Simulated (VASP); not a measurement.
# HfCd3 (I4/mmm) in VASP: notebook

The runs below take HfCd3 through single point, with PBEsol.

Program: VASP 6.6.1. These are calculated values, not measurements. Logs are shortened: lines on timing, memory, paths and dates and some standing lists are left out, and cuts for length are marked.

### 1 The cell of the first run

It takes space group I4/mmm (No. 139, tetragonal). The conventional cell has a = 4.489 Å, b = 4.489 Å, c = 9.058 Å, α = 90.00°, β = 90.00°, γ = 90.00°. Cd (site symmetry -4m2) has 8 Cd at 3.17 to 3.19 Å and 4 Hf at 3.19 Å within 4.2 Å. Cd (site symmetry 4/mmm) has 4 Hf at 3.17 Å and 8 Cd at 3.19 Å within 4.2 Å. Within 4.2 Å of Hf (site symmetry 4/mmm) lie 12 Cd at 3.17 to 3.19 Å.

### 2 Single point, PBEsol (Ir replaced by Hf, lengths x 1.036, strained)

INCAR reads:

```
PREC = Accurate
ENCUT = 520
EDIFF = 1E-6
ISMEAR = 0
SIGMA = 0.1
LREAL = F
LASPH = T
NELM = 100
ALGO = Normal
ISIF = 2
LWAVE = F
LCHARG = T
GGA = PS
LELF = T
LVHAR = T
NBANDS = 31
```

KPOINTS reads:

```
regular mesh
0
Gamma
  14 14 14
```

POSCAR reads:

```
HfCd3
1.0
   -2.2446523157      2.2446523157      4.5292340146
    2.2446523157     -2.2446523157      4.5292340146
    2.2446523157      2.2446523157     -4.5292340146
Cd Hf
3 1
Direct
    0.7500000000      0.2500000000      0.5000000000
    0.2500000000      0.7500000000      0.5000000000
    0.5000000000      0.5000000000      0.0000000000
    0.0000000000      0.0000000000      0.0000000000
```

Potentials or basis: VASP PAW PBE potentials, release 64 (Cd, Hf_pv).

Run with:

```console
> cat potpaw_PBE.64/Cd/POTCAR potpaw_PBE.64/Hf_pv/POTCAR > POTCAR
> mpirun -np 1 vasp_std > vasp.out
```

OUTCAR:

```text
PREC = Accurate
   ENCUT = 520
   EDIFF = 1E-6
   ISMEAR = 0
   LREAL = F
   LASPH = T
   NELM = 100
   ISIF = 2
   GGA = PS

 ion  position               nearest neighbor table
   1  0.750  0.250  0.500-   2 3.17   2 3.17   2 3.17   2 3.17   4 3.19   3 3.19   4 3.19   4 3.19
                             3 3.19   3 3.19   4 3.19   3 3.19
   2  0.250  0.750  0.500-   1 3.17   1 3.17   1 3.17   1 3.17   4 3.19   3 3.19   4 3.19   3 3.19
                             4 3.19   4 3.19   3 3.19   3 3.19
   3  0.500  0.500  0.000-   4 3.17   4 3.17   4 3.17   4 3.17   2 3.19   1 3.19   2 3.19   1 3.19
                             2 3.19   2 3.19   1 3.19   1 3.19
   4  0.000  0.000  0.000-   3 3.17   3 3.17   3 3.17   3 3.17   2 3.19   1 3.19   2 3.19   2 3.19
                             1 3.19   1 3.19   2 3.19   1 3.19

  LATTYP: Found a body centered tetragonal cell.
 ALAT       =     4.4893046314
 C/A-ratio  =     2.0177886717

  Lattice vectors:

 A1 = (  -2.2446523157,   2.2446523157,   4.5292340146)
 A2 = (   2.2446523157,  -2.2446523157,   4.5292340146)
 A3 = (   2.2446523157,   2.2446523157,  -4.5292340146)

Analysis of symmetry for initial positions (statically):
=====================================================================
 Subroutine PRICEL returns:
 Original cell was already a primitive cell.

 Routine SETGRP: Setting up the symmetry group for a
 body centered tetragonal supercell.

 Subroutine GETGRP returns: Found 16 space group operations
 (whereof 16 operations were pure point group operations)
 out of a pool of 16 trial point group operations.

The static configuration has the point symmetry D_4h.

Analysis of symmetry for dynamics (positions and initial velocities):
=====================================================================
 Subroutine PRICEL returns:
 Original cell was already a primitive cell.

 Routine SETGRP: Setting up the symmetry group for a
 body centered tetragonal supercell.

 Subroutine GETGRP returns: Found 16 space group operations
 (whereof 16 operations were pure point group operations)
 out of a pool of 16 trial point group operations.

The dynamic configuration has the point symmetry D_4h.

 Subroutine INISYM returns: Found 16 space group operations
 (whereof 16 operations are pure point group operations),
 and found     1 'primitive' translations

----------------------------------------------------------------------------------------

                                     Primitive cell

  volume of cell :      91.2815

  direct lattice vectors                    reciprocal lattice vectors
    -2.244652316  2.244652316  4.529234015     0.000000000  0.222751647  0.110393943
     2.244652316 -2.244652316  4.529234015     0.222751647  0.000000000  0.110393943
     2.244652316  2.244652316 -4.529234015     0.222751647  0.222751647  0.000000000

  length of vectors
     5.530903072  5.530903072  5.530903072     0.248606353  0.248606353  0.315018400

  position of ions in fractional coordinates (direct lattice)
     0.750000000  0.250000000  0.500000000
     0.250000000  0.750000000  0.500000000
     0.500000000  0.500000000  0.000000000
     0.000000000  0.000000000  0.000000000

  ion indices of the primitive-cell ions
   primitive index   ion index
                 1           1
                 2           2
                 3           3
                 4           4

----------------------------------------------------------------------------------------

 KPOINTS: regular mesh

Automatic generation of k-mesh.
 Grid dimensions read from file:
 generate k-points for:   14   14   14

 Generating k-lattice:

  Cartesian coordinates                     Fractional coordinates (reciprocal lattice)
     0.000000000  0.015910832  0.007885282     0.071428571  0.000000000 -0.000000000
     0.015910832  0.000000000  0.007885282     0.000000000  0.071428571 -0.000000000
     0.015910832  0.015910832  0.000000000     0.000000000  0.000000000  0.071428571

  Length of vectors
     0.017757597  0.017757597  0.022501314

  Shift w.r.t. Gamma in fractional coordinates (k-lattice)
     0.000000000  0.000000000  0.000000000

 Subroutine IBZKPT returns following result:
 ===========================================

 Found    244 irreducible k-points:

 Following reciprocal coordinates:
            Coordinates               Weight
  0.000000  0.000000  0.000000      1.000000
  0.071429  0.000000  0.000000      8.000000
  0.142857  0.000000  0.000000      8.000000
  0.214286  0.000000  0.000000      8.000000
  0.285714  0.000000  0.000000      8.000000
  0.357143  0.000000  0.000000      8.000000
[... 16 lines left out ...]
  0.214286  0.142857  0.000000     16.000000
  0.285714  0.142857  0.000000     16.000000
 [... further k-points ...]
   k-points           NKPTS =    244   k-points in BZ     NKDIM =    244   number of bands    NBANDS=     31
   number of dos      NEDOS =    301   number of ions     NIONS =      4
   total plane-waves  NPLWV =  74088
   dimension x,y,z NGX =    42 NGY =   42 NGZ =   42
   dimension x,y,z NGXF=    84 NGYF=   84 NGZF=   84
   ions per type =               3   1
   NGX,Y,Z   is equivalent  to a cutoff of  12.62, 12.62, 12.62 a.u.
   NGXF,Y,Z  is equivalent  to a cutoff of  25.25, 25.25, 25.25 a.u.
 SYSTEM =  unknown system
   PREC   = accura    normal or accurate (medium, high low for compatibility)
   ISTART =      0    job   : 0-new  1-cont  2-samecut
   ICHARG =      2    charge: 1-file 2-atom 10-const
   ISPIN  =      1    spin polarized calculation?
   LNONCOLLINEAR =      F non collinear calculations
   LSORBIT =      F    spin-orbit coupling
   LASPH  =      T    aspherical Exc in radial PAW
   ENCUT  =  520.0 eV  38.22 Ry    6.18 a.u.  10.28 10.28 10.28*2*pi/ulx,y,z
   NELM   =    100;   NELMIN=  2; NELMDL= -5     # of ELM steps
   EDIFF  = 0.1E-05   stopping-criterion for ELM
   LREAL  =      F    real-space projection
   EDIFFG = 0.1E-04   stopping-criterion for IOM
   NSW    =      0    number of steps for IOM
   IBRION =     -1    ionic relax: 0-MD 1-quasi-New 2-CG
   NFREE  =      0    steps in history (QN), initial steepest desc. (CG)
   ISIF   =      2    stress and relaxation
   ISYM   =      2    0-nonsym 1-usesym 2-fastsym
   POTIM  = 0.5000    time-step for ionic-motion
   TEBEG  =    0.0;   TEEND  =   0.0 temperature during run
   PSTRESS=    0.0 pullay stress
   NELECT =      46.0000    total number of electrons
   NUPDOWN=      -1.0000    fix difference up-down
   EMIN   =  10.00;   EMAX   =-10.00  energy-range for DOS
   EFERMI =   0.00;   METHOD = LEGACY
   ISMEAR =     0;   SIGMA  =   0.10  broadening in eV -4-tet -1-fermi 0-gaus
   EFERMI_NEDOS =   21; number of points for ismear=-14 and -15
   IALGO  =     38    algorithm
   IMIX   =      4    mixing-type and parameters
     AMIX     =   0.40;   BMIX     =  1.00
     AMIX_MAG =   1.60;   BMIX_MAG =  1.00
  volume/ion in A,a.u.               =      22.82       154.00
  Fermi-wavevector in a.u.,A,eV,Ry     =   1.302766  2.461871 23.091804  1.697200
  Thomas-Fermi vector in A             =   2.433813
   LORBIT       =      0    0 simple, 1 ext, 2 COOP (PROOUT), +10 PAW based schemes
   GGA     = PS    functional components
   LHFCALC =     F    Hartree Fock is set to
   AEXX    =    0.0000 exact exchange contribution
   IVDW    =     0    specifies the selected vdW correction
   LEPSILON=     F    determine dielectric tensor
   LRPA    =     F    only Hartree local field effects (RPA)
 non-spin polarized calculation
 Gauss-broadening in eV      SIGMA  =   0.10
  energy-cutoff  :      520.00
  volume of cell :       91.28
 maximum number of plane-waves:      2485
 NGX is ok and might be reduce to    42
   NGX = 21   NGY = 21   NGZ = 21

 number of electron      46.0000004 magnetization

 Free energy of the ion-electron system (eV)
  ---------------------------------------------------
  ext. energy  EPLUGINS =         0.00000000
  ---------------------------------------------------
  free energy    TOTEN  =       -13.40401350 eV

  energy without entropy =      -13.38909520  energy(sigma->0) =      -13.39655435

 E-fermi :   2.8376     XC(G=0): -11.0526

 val. band max:        2.8363194289   @ k =  -0.4286   0.4286   0.1429
 cond. band min:       2.8386607131   @ k =  -0.2143  -0.2857   0.0714
 fundamental gap:      0.0023412841
 Fermi energy:         2.8376341619

 k-point     1 :       0.0000    0.0000    0.0000
  band No.  band energies     occupation
      1     -28.8401      2.00000
      2     -28.7408      2.00000
      3     -28.7408      2.00000
      4      -6.2714      2.00000
      5      -6.1666      2.00000
      6      -6.0832      2.00000
[... 23 lines left out ...]
     30       7.4801      0.00000
     31       7.7917      0.00000

 k-point     2 :       0.0714    0.0000    0.0000
  band No.  band energies     occupation
      1     -28.8401      2.00000
      2     -28.7412      2.00000
      3     -28.7408      2.00000
      4      -6.2583      2.00000
      5      -6.1559      2.00000
      6      -6.0743      2.00000
[... 23 lines left out ...]
     30       7.6147      0.00000
     31       7.9947      0.00000

 k-point     3 :       0.1429    0.0000    0.0000
  band No.  band energies     occupation
      1     -28.8401      2.00000
      2     -28.7425      2.00000
      3     -28.7408      2.00000
      4      -6.2197      2.00000
      5      -6.1278      2.00000
      6      -6.0473      2.00000
[... 23 lines left out ...]
     30       7.7078      0.00000
     31       8.3621      0.00000

 k-point     4 :       0.2143    0.0000    0.0000
  band No.  band energies     occupation
      1     -28.8402      2.00000
      2     -28.7443      2.00000
      3     -28.7408      2.00000
      4      -6.1572      2.00000
      5      -6.0944      2.00000
      6      -6.0010      2.00000
[... 635 lines left out ...]
     30       8.0202      0.00000
     31       8.5907      0.00000

 k-point    23 :       0.2143    0.1429    0.0000
  band No.  band energies     occupation
      1     -28.8403      2.00000
      2     -28.7443      2.00000
      3     -28.7423      2.00000
      4      -6.1498      2.00000
      5      -6.1043      2.00000
      6      -5.9739      2.00000
[... 23 lines left out ...]
     30       7.7779      0.00000
     31       8.8687      0.00000

 k-point    24 :       0.2857    0.1429    0.0000
  band No.  band energies     occupation
      1     -28.8403      2.00000
      2     -28.7462      2.00000
      3     -28.7423      2.00000
      4      -6.1075      2.00000
      5      -6.0833      2.00000
      6      -5.9702      2.00000
[... 23 lines left out ...]
     30       7.5405      0.00000
     31       9.2735      0.00000

 [... further k-points ...]
[... 5 lines left out ...]
  --------------------------------------------------------------------------------------
  -------------------------------------------------------------------------------------
  Total       -3.9375256     -3.9375256     -4.5395401      0.0000000     -0.0000000      0.0000000
  in kB      -69.1116179    -69.1116179    -79.6782028      0.0000000     -0.0000000      0.0000000
  external PRESSURE =     -72.6338129 kB  Pullay stress =       0.0000000 kB

 VOLUME and BASIS-vectors are now :
 -----------------------------------------------------------------------------
  energy-cutoff  :      520.00
  volume of cell :       91.28
      direct lattice vectors                 reciprocal lattice vectors
    -2.244652316  2.244652316  4.529234015     0.000000000  0.222751647  0.110393943
     2.244652316 -2.244652316  4.529234015     0.222751647  0.000000000  0.110393943
     2.244652316  2.244652316 -4.529234015     0.222751647  0.222751647  0.000000000

 POSITION                                       TOTAL-FORCE (eV/Angst)
 -----------------------------------------------------------------------------------
      0.00000      2.24465      2.26462         0.000000     -0.000000     -0.000000
      2.24465      0.00000      2.26462        -0.000000      0.000000      0.000000
      0.00000      0.00000      4.52923        -0.000000     -0.000000     -0.000000
      0.00000      0.00000      0.00000        -0.000000     -0.000000     -0.000000
 -----------------------------------------------------------------------------------
    total drift:                               -0.000000      0.000000      0.000000

  FREE ENERGIE OF THE ION-ELECTRON SYSTEM (eV)
  ---------------------------------------------------
  free  energy   TOTEN  =       -13.4040135027 eV

  energy  without entropy=      -13.3890952049  energy(sigma->0) =      -13.39655435
```

Wall time 6.8 min (1 thread of Intel Xeon 6975P-C (Granite Rapids), shared host); peak memory 0.68 GiB.

What came out:

* Free energy: -13.4040 eV
* Pressure: -7.3 GPa
* Band gap on the k mesh: zero (bands 23 and 24 overlap by 1.81 eV)

Levels at points of the mesh, in eV from the Fermi level:
| k point | band 20 | band 21 | band 22 | band 23 | band 24 | band 25 | band 26 | band 27 |
| --- | --- | --- | --- | --- | --- | --- | --- | --- |
| (0.00, 0.00, 0.00) | -0.89 | -0.47 | -0.45 | -0.45 | -0.17 | 1.76 | 1.88 | 3.13 |
| (0.50, 0.00, 0.00) | -5.24 | -2.16 | -0.80 | -0.40 | 0.45 | 0.92 | 1.56 | 3.69 |
| (0.50, 0.50, 0.00) | -3.46 | -2.67 | -1.77 | -1.40 | -0.97 | 0.02 | 1.72 | 2.00 |
| (0.50, 0.50, 0.50) | -5.86 | -0.98 | -0.06 | -0.06 | 0.51 | 1.34 | 1.34 | 1.71 |

Caveat: the cell differs from its parent crystal (Ir replaced by Hf, lengths x 1.036, strained); the cell stands under tension; the PAW data sets were made with another functional, which shifts forces and pressure a little; spin-orbit coupling is left out, which moves the levels of the heavy elements.

### 3 Single point, PBEsol (Ir replaced by Hf, lengths x 1.036, strained)

INCAR reads:

```
SYSTEM = HfCd3
  ALGO = Normal
  EDIFF = 1E-6
  ENCUT = 520
  GGA = PS
  ISIF = 2
  ISMEAR = 0
  LASPH = .True.
  LCHARG = .False.
  LREAL = .False.
  LWAVE = .False.
  NBANDS = 31
  NELM = 100
  PREC = Accurate
  SIGMA = 0.1
```

KPOINTS reads:

```
k-points
0
Gamma
  6 6 6
  0 0 0
```

POSCAR is that of step 2.

Potentials or basis: VASP PAW PBE potentials, release 64 (Cd, Hf_pv).

Run with:

```console
> cat potpaw_PBE.64/Cd/POTCAR potpaw_PBE.64/Hf_pv/POTCAR > POTCAR
> mpirun -np 1 vasp_std > vasp.out
```

OUTCAR:

```text
SYSTEM = HfCd3
   EDIFF = 1E-6
   ENCUT = 520
   GGA = PS
   ISIF = 2
   ISMEAR = 0
   LASPH = .True.
   LREAL = .False.
   NELM = 100
   PREC = Accurate

 ion  position               nearest neighbor table
   1  0.750  0.250  0.500-   2 3.17   2 3.17   2 3.17   2 3.17   4 3.19   3 3.19   4 3.19   4 3.19
                             3 3.19   3 3.19   4 3.19   3 3.19
   2  0.250  0.750  0.500-   1 3.17   1 3.17   1 3.17   1 3.17   4 3.19   3 3.19   4 3.19   3 3.19
                             4 3.19   4 3.19   3 3.19   3 3.19
[... 1023 lines left out ...]
  --------------------------------------------------------------------------------------
  -------------------------------------------------------------------------------------
  Total       -3.9024965     -3.9024965     -4.7094272      0.0000000      0.0000000      0.0000000
  in kB      -68.4967853    -68.4967853    -82.6600678      0.0000000      0.0000000      0.0000000
  external PRESSURE =     -73.2178795 kB  Pullay stress =       0.0000000 kB

 VOLUME and BASIS-vectors are now :
 -----------------------------------------------------------------------------
  energy-cutoff  :      520.00
  volume of cell :       91.28
      direct lattice vectors                 reciprocal lattice vectors
    -2.244652316  2.244652316  4.529234015     0.000000000  0.222751647  0.110393943
     2.244652316 -2.244652316  4.529234015     0.222751647  0.000000000  0.110393943
     2.244652316  2.244652316 -4.529234015     0.222751647  0.222751647  0.000000000

 POSITION                                       TOTAL-FORCE (eV/Angst)
 -----------------------------------------------------------------------------------
      0.00000      2.24465      2.26462         0.000000     -0.000000     -0.000000
      2.24465      0.00000      2.26462        -0.000000      0.000000      0.000000
      0.00000      0.00000      4.52923        -0.000000      0.000000     -0.000000
      0.00000      0.00000      0.00000        -0.000000      0.000000     -0.000000
 -----------------------------------------------------------------------------------
    total drift:                               -0.000000      0.000000      0.000000

  FREE ENERGIE OF THE ION-ELECTRON SYSTEM (eV)
  ---------------------------------------------------
  free  energy   TOTEN  =       -13.3746133635 eV

  energy  without entropy=      -13.3574232135  energy(sigma->0) =      -13.36601829
```

Wall time 49 s (1 thread of Intel Xeon 6975P-C (Granite Rapids), shared host); peak memory 0.28 GiB.

What came out:

```
Free energy            : -13.3746 eV
Pressure               : -7.3 GPa
Band gap on the k mesh : zero (bands 23 and 24 overlap by 1.75 eV)
```

Levels at points of the mesh, in eV from the Fermi level:
| k point | band 21 | band 22 | band 23 | band 24 | band 25 | band 26 |
| --- | --- | --- | --- | --- | --- | --- |
| (0.00, 0.00, 0.00) | -0.47 | -0.47 | -0.47 | -0.18 | 1.76 | 1.86 |
| (0.50, 0.00, 0.00) | -2.17 | -0.82 | -0.41 | 0.44 | 0.92 | 1.56 |
| (0.50, 0.50, 0.00) | -2.69 | -1.79 | -1.40 | -0.98 | 0.01 | 1.72 |
| (0.50, 0.50, 0.50) | -0.99 | -0.07 | -0.07 | 0.50 | 1.33 | 1.33 |

Caveat: the cell differs from its parent crystal (Ir replaced by Hf, lengths x 1.036, strained); the cell stands under tension; the PAW data sets were made with another functional, which shifts forces and pressure a little; spin-orbit coupling is left out, which moves the levels of the heavy elements.
